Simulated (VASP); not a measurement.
# A VASP study of Cu2SO5 (Dolerophanite) (LDA): structure first, properties next, part 5 of 7

Aim: relax Cu2SO5 (Dolerophanite) with LDA, compute its properties on that cell and hold them against experiment. The start is a cell from a database of measured crystal structures.

VASP 6.6.1; LDA, no spin polarisation; plane waves and PAW (Cu, S, O).

Still holding for the runs below: This run has no spin polarisation, although Cu can carry a moment.

So far. Step 4 (Density, ELF and potential (LDA)): In this run the pressure is -0.02 GPa, small enough to go on. Step 5 (Band structure (LDA)): There is no gap at this level; the bands overlap by 0.02 eV.

### 6. Density of states (LDA)

Here the states are counted by energy and projected on the atoms. The mesh is finer than in the run before.

The input, INCAR:

```
SYSTEM = Cu2SO5
PREC = Accurate
ENCUT = 520
EDIFF = 1E-06
NELM = 100
ISMEAR = -5
SIGMA = 0.05
LREAL = .FALSE.
ALGO = Normal
GGA = CA
NBANDS = 94
LASPH = .TRUE.
LORBIT = 11
LWAVE = .FALSE.
LCHARG = .FALSE.
KPAR = 8
NEDOS = 2001
```

The input, POSCAR:

```
Cu2SO5
1.0
    4.5749167425     -3.1025977223      0.0132551041
    4.5749167425      3.1025977223      0.0132551041
   -3.9719424419      0.0000000000      6.3550024937
Cu S O
4 2 10
Direct
    0.0000000000      0.5000000000      0.0000000000
    0.5000000000      0.0000000000      0.0000000000
    0.0792679157      0.0792679157      0.2220195862
    0.9207320843      0.9207320843      0.7779804138
    0.5902947758      0.5902947758      0.3101496745
    0.4097052242      0.4097052242      0.6898503255
    0.6871229209      0.6871229209      0.2072967426
    0.3128770791      0.3128770791      0.7927032574
    0.3018778217      0.3018778217      0.4610145635
    0.6981221783      0.6981221783      0.5389854365
    0.1495030885      0.1495030885      0.0185677684
    0.8504969115      0.8504969115      0.9814322316
    0.2810787942      0.6722956177      0.2492751110
    0.3277043823      0.7189212058      0.7507248890
    0.7189212058      0.3277043823      0.7507248890
    0.6722956177      0.2810787942      0.2492751110
```

The input, KPOINTS:

```
Automatic mesh
0
Gamma
6 6 5
0 0 0
```

PAW data sets: Cu, S and O (LDA family, release 64).

On the command line:

```console
$ mpirun -np 8 vasp_std
```

Output:

```text
[banner, memory and clock lines left out]
running    8 mpi-ranks, on    1 nodes
 distrk:  each k-point on    1 cores,    8 groups
 distr:  one band on    1 cores,    1 groups

 POSCAR found type information on POSCAR CuS O
 POSCAR found :  3 types and      16 ions
|                                                                             |
|           W    W    AA    RRRRR   N    N  II  N    N   GGGG   !!!           |
|           W    W   A  A   R    R  NN   N  II  NN   N  G    G  !!!           |
|           W    W  A    A  R    R  N N  N  II  N N  N  G       !!!           |
|           W WW W  AAAAAA  RRRRR   N  N N  II  N  N N  G  GGG   !            |
|           WW  WW  A    A  R   R   N   NN  II  N   NN  G    G                |
|           W    W  A    A  R    R  N    N  II  N    N   GGGG   !!!           |
|                                                                             |
|     For optimal performance we recommend to set                             |
|       NCORE = 2 up to number-of-cores-per-socket                            |
|     NCORE specifies how many cores store one orbital (NPAR=cpu/NCORE).      |
|     This setting can greatly improve the performance of VASP for DFT.       |
|     The default, NCORE=1 might be grossly inefficient on modern             |
|     multi-core architectures or massively parallel machines. Do your        |
|     Unfortunately you need to use the default for GW and RPA                |
|     calculations (for HF NCORE is supported but not extensively tested      |
|     yet).                                                                   |
|                                                                             |

 LDA part: xc-table for (Slater(with rela. corr.)+CA(PZ))
 , standard interpolation
 POSCAR, INCAR and KPOINTS ok, starting setup
 FFT: planning ... GRIDC
 FFT: planning ... GRID_SOFT
 FFT: planning ... GRID
 WAVECAR not read
 entering main loop
       N       E                     dE             d eps       ncg     rms          rms(c)
DAV:   1     0.158361502456E+04    0.15836E+04   -0.47972E+04 11384   0.163E+03
DAV:   2     0.214780024697E+03   -0.13688E+04   -0.11707E+04 10900   0.466E+02
DAV:   3    -0.940029675354E+02   -0.30878E+03   -0.28740E+03 11296   0.211E+02
DAV:   4    -0.119763339079E+03   -0.25760E+02   -0.24861E+02 14464   0.697E+01
DAV:   5    -0.120583294017E+03   -0.81995E+00   -0.81750E+00 15888   0.134E+01    0.686E+01
DAV:   6    -0.116853865327E+03    0.37294E+01   -0.31276E+02 16632   0.165E+02    0.360E+01
DAV:   7    -0.109396072957E+03    0.74578E+01   -0.63318E+01 14368   0.186E+02    0.261E+01
DAV:   8    -0.100678524027E+03    0.87175E+01   -0.17745E+01 14256   0.109E+02    0.122E+01
DAV:   9    -0.102288596322E+03   -0.16101E+01   -0.12348E+01 16200   0.477E+01    0.134E+01
DAV:  10    -0.101294027173E+03    0.99457E+00   -0.16588E+01 15712   0.446E+01    0.947E+00
DAV:  11    -0.101339379659E+03   -0.45352E-01   -0.93261E+00 14848   0.335E+01    0.798E+00
DAV:  12    -0.100789525199E+03    0.54985E+00   -0.27880E+00 16456   0.191E+01    0.254E+00
DAV:  13    -0.100666439254E+03    0.12309E+00   -0.12321E-01 17264   0.609E+00    0.161E+00
DAV:  14    -0.100642941454E+03    0.23498E-01   -0.73901E-02 17408   0.366E+00    0.714E-01
DAV:  15    -0.100639325554E+03    0.36159E-02   -0.13309E-02 17464   0.126E+00    0.309E-01
DAV:  16    -0.100638811833E+03    0.51372E-03   -0.17712E-03 16728   0.551E-01    0.213E-01
DAV:  17    -0.100638650591E+03    0.16124E-03   -0.36130E-03 18200   0.635E-01    0.140E-01
DAV:  18    -0.100638554547E+03    0.96044E-04   -0.61781E-04 15728   0.166E-01    0.558E-02
DAV:  19    -0.100638508110E+03    0.46437E-04   -0.36127E-05 15752   0.120E-01    0.356E-02
DAV:  20    -0.100638502917E+03    0.51929E-05   -0.27706E-05 15848   0.367E-02    0.210E-02
DAV:  21    -0.100638502091E+03    0.82626E-06   -0.14624E-06  7136   0.142E-02
   1 F= -.10063850E+03 E0= -.10063850E+03  d E =0.000000E+00
|                                                                             |
|           W    W    AA    RRRRR   N    N  II  N    N   GGGG   !!!           |
|           W    W   A  A   R    R  NN   N  II  NN   N  G    G  !!!           |
|           W    W  A    A  R    R  N N  N  II  N N  N  G       !!!           |
|           W WW W  AAAAAA  RRRRR   N  N N  II  N  N N  G  GGG   !            |
|           WW  WW  A    A  R   R   N   NN  II  N   NN  G    G                |
|           W    W  A    A  R    R  N    N  II  N    N   GGGG   !!!           |
|                                                                             |
|     Tetrahedron method does not include variations of the Fermi             |
|     occupations, so forces and stress will be inaccurate. We suggest        |
|     using a different smearing scheme ISMEAR = 1 or 2 for metals in         |
|     relaxations.                                                            |
|                                                                             |
```

Elapsed: 3.3 min, on 8 MPI ranks of Intel Xeon 6975P-C (Granite Rapids), shared host; peak memory 5.5 GiB.

OUTCAR, selected parts (step 6):

```text
   k-points           NKPTS =     55   k-points in BZ     NKDIM =     55   number of bands    NBANDS=     94

   NELECT =     116.0000    total number of electrons

 E-fermi :   3.5151

 k-point     1 :       0.0000    0.0000    0.0000
  band No.  band energies     occupation
    ...
     54       2.4734      2.00000
     55       2.4740      2.00000
     56       2.5837      2.00000
     57       3.1284      2.00000
     58       3.2157      2.00000
     59       3.6566      0.00000
     60       3.9620      0.00000
     61       6.8230      0.00000
     62       9.2925      0.00000
     63       9.4213      0.00000
    ...

  Total        0.0274829      0.0542011      0.0137888      0.0000000      0.0000000     -0.0441272
  in kB        0.2436310      0.4804840      0.1222354      0.0000000      0.0000000     -0.3911799
  external PRESSURE =       0.2821168 kB  Pullay stress =       0.0000000 kB

 POSITION                                       TOTAL-FORCE (eV/Angst)
 -----------------------------------------------------------------------------------
      2.28746      1.55130      0.00663        -0.000000      0.000000      0.000000
      2.28746     -1.55130      0.00663        -0.000000      0.000000     -0.000000
     -0.15656      0.00000      1.41304        -0.006044      0.000000      0.014494
      5.33445      0.00000      4.96848         0.006044      0.000000     -0.014494
      4.16920      0.00000      1.98665        -0.010723      0.000000      0.001702
      1.00869      0.00000      4.39486         0.010723      0.000000     -0.001702
      5.46369      0.00000      1.33559        -0.005544      0.000000     -0.009131
     -0.28580      0.00000      5.04593         0.005544      0.000000      0.009131
      0.93101      0.00000      2.93775         0.000167      0.000000      0.010004
      4.24688      0.00000      3.44376        -0.000167      0.000000     -0.010004
      1.29418      0.00000      0.12196        -0.000919      0.000000      0.003314
      3.88371      0.00000      6.25955         0.000919      0.000000     -0.003314
      3.37150      1.21379      1.59678         0.009266     -0.009030     -0.001288
      1.80639      1.21379      4.78473        -0.009266     -0.009030      0.001288
      1.80639     -1.21379      4.78473        -0.009266      0.009030      0.001288
      3.37150     -1.21379      1.59678         0.009266      0.009030     -0.001288
 -----------------------------------------------------------------------------------
    total drift:                                0.000000      0.000000     -0.000000

  FREE ENERGIE OF THE ION-ELECTRON SYSTEM (eV)
  ---------------------------------------------------
  free  energy   TOTEN  =      -100.6385020907 eV

  energy  without entropy=     -100.6385020907  energy(sigma->0) =     -100.63850209

[... 6 parts as in an earlier step ...]

[... 10 further parts left out ...]
```

With tetrahedra the forces and stress of a metal are not exact derivatives of the energy.

Numbers from this step:

```yaml
scf_cycles: 21
irreducible_k_points: 55
free_energy_toten: -100.6385 eV
fermi_energy: 3.515 eV
pressure: 0.02821 GPa
dos_at_the_fermi_level: 1.044 states/eV/cell
```

The density of states has structure finer than the step of the table below, so its rows give means over 1 eV, whole bins alone (the curve runs from -12.0 to 6.53 eV). Peaks (eV: height): total -8.4: 19.1, -2.4: 24.6, -1.8: 23.3, -1.6: 32.7; Cu d -2.4: 19.7, -1.8: 18.3, -1.6: 26.2, 0.3: 7.20; O p -8.4: 8.76, -4.8: 8.79, -4.7: 9.51, -4.2: 9.55; Cu p -8.5: 0.419, -8.4: 0.506, -5.8: 0.467, -5.4: 0.351; Cu s -9.0: 0.393, -8.8: 0.541, -6.8: 0.840, 6.1: 0.657.

States under -12.0 eV and over 6.5 eV are left out. The density of states by energy, zero at the Fermi level; means over each step; 7 of 8 lines; values in states/eV/cell:

| energy (eV) | total | Cu d | O p | Cu p | Cu s | O s | S p |
| --- | --- | --- | --- | --- | --- | --- | --- |
| -11 | 4.01 | 0.133 | 1.21 | 0.0934 | 0.102 | 1.05 | 0.0558 |
| -10 | 0 | 0 | 0 | 0 | 0 | 0 | 0 |
| -9 | 5.91 | 0.244 | 2.66 | 0.118 | 0.208 | 0.418 | 1.15 |
| -8 | 6.11 | 0.220 | 2.71 | 0.113 | 0.0848 | 0.600 | 1.09 |
| -7 | 3.01 | 0.586 | 1.34 | 0.0751 | 0.191 | 0.0587 | 0.0479 |
| -6 | 8.62 | 1.49 | 4.16 | 0.280 | 0.184 | 0.0922 | 0.0623 |
| -5 | 13.5 | 1.94 | 7.12 | 0.258 | 0.0998 | 0.103 | 0.0884 |
| -4 | 9.58 | 1.55 | 5.37 | 0.205 | 0.0781 | 0.0521 | 0.0436 |
| -3 | 9.29 | 3.16 | 4.23 | 0.0755 | 0.0366 | 0.0253 | 0.0157 |
| -2 | 19.7 | 15.7 | 2.45 | 0.0740 | 0.0817 | 0.0857 | 0.0612 |
| -1 | 13.6 | 9.81 | 2.48 | 0.124 | 0.132 | 0.121 | 0.0316 |
| 0 | 6.77 | 3.91 | 1.92 | 0.0835 | 0.118 | 0.116 | 0.0429 |
| 1 | 0.0884 | 0.0463 | 0.0297 | 7.7e-4 | 0.00165 | 5.8e-4 | 1.5e-4 |
| 2 | 0 | 0 | 0 | 0 | 0 | 0 | 0 |
| 3 | 0.00750 | 3.5e-4 | 3.9e-4 | 2.4e-5 | 0.00120 | 0.00164 | 1.4e-5 |
| 4 | 0.509 | 0.0204 | 0.0529 | 0.00772 | 0.0738 | 0.0952 | 0.00349 |
| 5 | 1.66 | 0.0524 | 0.250 | 0.0472 | 0.233 | 0.236 | 0.0428 |
| 6 | 4.58 | 0.123 | 0.749 | 0.240 | 0.460 | 0.371 | 0.427 |

The finer mesh and the other smearing move the Fermi level by -0.03 eV from the 4×4×3 run, a small shift, which tests the Fermi level alone. Of the states within 0.3 eV of the Fermi level, the largest shares in the PAW spheres are Cu d 58 % and O p 28 %. The rest lies in smaller channels or between the spheres.

(Part 5 of 7 ends here.)

[Lines on the potential files, build, host, timing and source positions are cut from VASP's logs without a mark.]

[Logs are printed without paths, hosts, clocks, repeated set-up lines and the standing remarks that a program may print on its own settings, such as how far it seeks lower states.]

[Hosts, paths, dates, database ids (printed as entryN), source tags and the programs' standing remarks are cut or masked in the printed files.]

[A measured line is paired with the nearest computed mode of its activity, which favours agreement.]

[In band tables of VASP the shares of atoms and orbitals are scaled to a sum of 1 inside the atoms' spheres.]
